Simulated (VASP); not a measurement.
# MgCd3 (Fm-3m) in VASP: further runs, part 2 of 3

VASP 6.6.1. Earlier steps stand in the parts before.

## (4) Single point, PBEsol

This run uses another cell than the first one, of 20.14 Å³/atom, 1.100 times its volume.

File INCAR:

```
PREC = Accurate ; ENCUT = 520
EDIFF = 1E-6 ; ISMEAR = 1
SIGMA = 0.1 ; LREAL = F
LASPH = T ; NELM = 60
ALGO = Normal ; ISIF = 2
LWAVE = F ; LCHARG = T
GGA = PS ; LELF = T
LVHAR = T ; NBANDS = 27
```

File KPOINTS:

```
regular mesh
0
Gamma
  5 5 5
```

File POSCAR:

```
MgCd3
1.0
    0.0000000000      3.4278123146      3.4278123146
    3.4278123146      0.0000000000      3.4278123146
    3.4278123146      3.4278123146      0.0000000000
Mg Cd
1 3
Direct
    0.5000000000      0.5000000000      0.5000000000
    0.0000000000      0.0000000000      0.0000000000
    0.2500000000      0.2500000000      0.2500000000
    0.7500000000      0.7500000000      0.7500000000
```

Potentials or basis: VASP PAW PBE potentials, release 64 (Mg, Cd).

Started as:

```bash
cat potpaw_PBE.64/Mg/POTCAR potpaw_PBE.64/Cd/POTCAR > POTCAR
mpirun -np 1 vasp_std > vasp.out
```

OUTCAR:

```text
PREC = Accurate
   ENCUT = 520
   EDIFF = 1E-6
   ISMEAR = 1
   LREAL = F
   LASPH = T
   NELM = 60
   ISIF = 2
   GGA = PS

 ion  position               nearest neighbor table
   1  0.500  0.500  0.500-   3 2.97   3 2.97   3 2.97   4 2.97   4 2.97   4 2.97   4 2.97   3 2.97
                             2 3.43   2 3.43   2 3.43   2 3.43   2 3.43   2 3.43
   2  0.000  0.000  0.000-   4 2.97   4 2.97   4 2.97   3 2.97   3 2.97   3 2.97   4 2.97   3 2.97
                             1 3.43   1 3.43   1 3.43   1 3.43   1 3.43   1 3.43
   3  0.250  0.250  0.250-   2 2.97   2 2.97   2 2.97   1 2.97   1 2.97   1 2.97   2 2.97   1 2.97
                             4 3.43   4 3.43   4 3.43   4 3.43   4 3.43   4 3.43
   4  0.750  0.750  0.750-   1 2.97   1 2.97   1 2.97   2 2.97   2 2.97   2 2.97   2 2.97   1 2.97
                             3 3.43   3 3.43   3 3.43   3 3.43   3 3.43   3 3.43

  LATTYP: Found a face centered cubic cell.
 ALAT       =     6.8556246292

  Lattice vectors:

 A1 = (   0.0000000000,   3.4278123146,   3.4278123146)
 A2 = (   3.4278123146,   0.0000000000,   3.4278123146)
 A3 = (   3.4278123146,   3.4278123146,   0.0000000000)

Analysis of symmetry for initial positions (statically):
=====================================================================
 Subroutine PRICEL returns:
 Original cell was already a primitive cell.

 Routine SETGRP: Setting up the symmetry group for a
 face centered cubic supercell.

 Subroutine GETGRP returns: Found 48 space group operations
 (whereof 48 operations were pure point group operations)
 out of a pool of 48 trial point group operations.

The static configuration has the point symmetry O_h .

Analysis of symmetry for dynamics (positions and initial velocities):
=====================================================================
 Subroutine PRICEL returns:
 Original cell was already a primitive cell.

 Routine SETGRP: Setting up the symmetry group for a
 face centered cubic supercell.

 Subroutine GETGRP returns: Found 48 space group operations
 (whereof 48 operations were pure point group operations)
 out of a pool of 48 trial point group operations.

The dynamic configuration has the point symmetry O_h .

 Subroutine INISYM returns: Found 48 space group operations
 (whereof 48 operations are pure point group operations),
 and found     1 'primitive' translations

----------------------------------------------------------------------------------------

                                     Primitive cell

  volume of cell :      80.5529

  direct lattice vectors                    reciprocal lattice vectors
     0.000000000  3.427812315  3.427812315    -0.145865629  0.145865629  0.145865629
     3.427812315  0.000000000  3.427812315     0.145865629 -0.145865629  0.145865629
     3.427812315  3.427812315  0.000000000     0.145865629  0.145865629 -0.145865629

  length of vectors
     4.847658665  4.847658665  4.847658665     0.252646681  0.252646681  0.252646681

  position of ions in fractional coordinates (direct lattice)
     0.500000000  0.500000000  0.500000000
     0.000000000  0.000000000  0.000000000
     0.250000000  0.250000000  0.250000000
     0.750000000  0.750000000  0.750000000

  ion indices of the primitive-cell ions
   primitive index   ion index
                 1           1
                 2           2
                 3           3
                 4           4

[... 32 lines left out ...]
  0.400000  0.200000  0.000000     24.000000
 -0.400000  0.200000  0.000000     24.000000
 -0.200000  0.200000  0.000000     12.000000
  0.400000  0.400000  0.000000      6.000000
 -0.400000  0.400000  0.000000     12.000000
 -0.400000  0.400000  0.200000     24.000000
   k-points           NKPTS =     10   k-points in BZ     NKDIM =     10   number of bands    NBANDS=     27
   number of dos      NEDOS =    301   number of ions     NIONS =      4
   total plane-waves  NPLWV =  46656
   dimension x,y,z NGX =    36 NGY =   36 NGZ =   36
   dimension x,y,z NGXF=    72 NGYF=   72 NGZF=   72
   ions per type =               1   3
   NGX,Y,Z   is equivalent  to a cutoff of  12.35, 12.35, 12.35 a.u.
   NGXF,Y,Z  is equivalent  to a cutoff of  24.69, 24.69, 24.69 a.u.
 SYSTEM =  unknown system
   PREC   = accura    normal or accurate (medium, high low for compatibility)
   ISTART =      0    job   : 0-new  1-cont  2-samecut
   ICHARG =      2    charge: 1-file 2-atom 10-const
   ISPIN  =      1    spin polarized calculation?
   LNONCOLLINEAR =      F non collinear calculations
   LSORBIT =      F    spin-orbit coupling
   LASPH  =      T    aspherical Exc in radial PAW
   ENCUT  =  520.0 eV  38.22 Ry    6.18 a.u.   9.01  9.01  9.01*2*pi/ulx,y,z
   NELM   =     60;   NELMIN=  2; NELMDL= -5     # of ELM steps
   EDIFF  = 0.1E-05   stopping-criterion for ELM
   LREAL  =      F    real-space projection
   EDIFFG = 0.1E-04   stopping-criterion for IOM
   NSW    =      0    number of steps for IOM
   IBRION =     -1    ionic relax: 0-MD 1-quasi-New 2-CG
   NFREE  =      0    steps in history (QN), initial steepest desc. (CG)
   ISIF   =      2    stress and relaxation
   ISYM   =      2    0-nonsym 1-usesym 2-fastsym
   POTIM  = 0.5000    time-step for ionic-motion
   TEBEG  =    0.0;   TEEND  =   0.0 temperature during run
   PSTRESS=    0.0 pullay stress
   NELECT =      38.0000    total number of electrons
   NUPDOWN=      -1.0000    fix difference up-down
   EMIN   =  10.00;   EMAX   =-10.00  energy-range for DOS
   EFERMI =   0.00;   METHOD = LEGACY
   ISMEAR =     1;   SIGMA  =   0.10  broadening in eV -4-tet -1-fermi 0-gaus
   EFERMI_NEDOS =   21; number of points for ismear=-14 and -15
   IALGO  =     38    algorithm
   IMIX   =      4    mixing-type and parameters
     AMIX     =   0.40;   BMIX     =  1.00
     AMIX_MAG =   1.60;   BMIX_MAG =  1.00
  volume/ion in A,a.u.               =      20.14       135.90
  Fermi-wavevector in a.u.,A,eV,Ry     =   1.274409  2.408285 22.097488  1.624120
  Thomas-Fermi vector in A             =   2.407179
   LORBIT       =      0    0 simple, 1 ext, 2 COOP (PROOUT), +10 PAW based schemes
   GGA     = PS    functional components
   LHFCALC =     F    Hartree Fock is set to
   AEXX    =    0.0000 exact exchange contribution
   IVDW    =     0    specifies the selected vdW correction
   LEPSILON=     F    determine dielectric tensor
   LRPA    =     F    only Hartree local field effects (RPA)
 non-spin polarized calculation
 Methfessel and Paxton  Order N= 1 SIGMA  =   0.10
  energy-cutoff  :      520.00
  volume of cell :       80.55
 maximum number of plane-waves:      2184
   NGX = 17   NGY = 17   NGZ = 17

 number of electron      38.0000008 magnetization

 Free energy of the ion-electron system (eV)
  ---------------------------------------------------
  ext. energy  EPLUGINS =         0.00000000
  ---------------------------------------------------
  free energy    TOTEN  =        -5.39463802 eV

  energy without entropy =       -5.39759385  energy(sigma->0) =       -5.39562329

 E-fermi :   3.3727     XC(G=0): -10.9374

 val. band max:        3.3373116646   @ k =   0.2000   0.2000   0.0000
 cond. band min:       3.4349936101   @ k =   0.4000   0.4000   0.0000
 fundamental gap:      0.0976819455
 Fermi energy:         3.3726939272

 k-point     1 :       0.0000    0.0000    0.0000
  band No.  band energies     occupation
      1      -6.3628      2.00000
      2      -6.3628      2.00000
      3      -6.0453      2.00000
      4      -6.0453      2.00000
      5      -6.0453      2.00000
      6      -6.0207      2.00000
[... 289 lines left out ...]
     26      10.7226      0.00000
     27      12.1364      0.00000

------------------------ aborting loop because EDIFF is reached ----------------------------------------

  FORCE on cell =-STRESS in cart. coord.  units (eV):
  Direction    XX          YY          ZZ          XY          YZ          ZX
  --------------------------------------------------------------------------------------
  -------------------------------------------------------------------------------------
  Total        1.0850244      1.0850244      1.0850244     -0.0000000      0.0000000     -0.0000000
  in kB       21.5808725     21.5808725     21.5808725     -0.0000000      0.0000000     -0.0000000
  external PRESSURE =      21.5808725 kB  Pullay stress =       0.0000000 kB

 VOLUME and BASIS-vectors are now :
 -----------------------------------------------------------------------------
  energy-cutoff  :      520.00
  volume of cell :       80.55
      direct lattice vectors                 reciprocal lattice vectors
     0.000000000  3.427812315  3.427812315    -0.145865629  0.145865629  0.145865629
     3.427812315  0.000000000  3.427812315     0.145865629 -0.145865629  0.145865629
     3.427812315  3.427812315  0.000000000     0.145865629  0.145865629 -0.145865629

 POSITION                                       TOTAL-FORCE (eV/Angst)
 -----------------------------------------------------------------------------------
      3.42781      3.42781      3.42781        -0.000000     -0.000000     -0.000000
      0.00000      0.00000      0.00000        -0.000000     -0.000000     -0.000000
      1.71391      1.71391      1.71391         0.000000      0.000000      0.000000
      5.14172      5.14172      5.14172         0.000000     -0.000000     -0.000000
 -----------------------------------------------------------------------------------
    total drift:                                0.000000      0.000000      0.000000

  FREE ENERGIE OF THE ION-ELECTRON SYSTEM (eV)
  ---------------------------------------------------
  free  energy   TOTEN  =        -5.3946380155 eV

  energy  without entropy=       -5.3975938510  energy(sigma->0) =       -5.39562329
```

stdout:

```text
POSCAR found type information on POSCAR MgCd
 POSCAR found :  2 types and       4 ions
 scaLAPACK will be used
 -----------------------------------------------------------------------------
|                                                                             |
|                                                                             |
|     You enforced a specific xc type in the INCAR file but a different       |
|     I HOPE YOU KNOW WHAT YOU ARE DOING!                                     |
|                                                                             |
 -----------------------------------------------------------------------------

 LDA part: xc-table for (Slater+PW92), standard interpolation
 POSCAR, INCAR and KPOINTS ok, starting setup
 FFT: planning ... GRIDC
 FFT: planning ... GRID_SOFT
 FFT: planning ... GRID
 WAVECAR not read
 entering main loop
```

Run time: 14 s. Hardware: 1 thread of Intel Xeon Platinum 8375C at 2.90GHz (Ice Lake), shared host; peak memory 0.2 GiB.

Results:

| Property | Result |
| --- | --- |
| Free energy | -5.3946 eV |
| Pressure | 2.2 GPa |
| Band gap on the k mesh | none (metal or under the smearing width) |

Levels at points of the mesh, in eV from the Fermi level:
| k point | band 16 | band 17 | band 18 | band 19 | band 20 | band 21 | band 22 | band 23 |
| --- | --- | --- | --- | --- | --- | --- | --- | --- |
| (0.00, 0.00, 0.00) | -8.57 | 1.43 | 1.48 | 1.48 | 1.48 | 2.28 | 2.49 | 2.49 |

Caveat: the PAW data sets were made with another functional, which shifts forces and pressure a little.

(Part 2 of 3 ends here.)
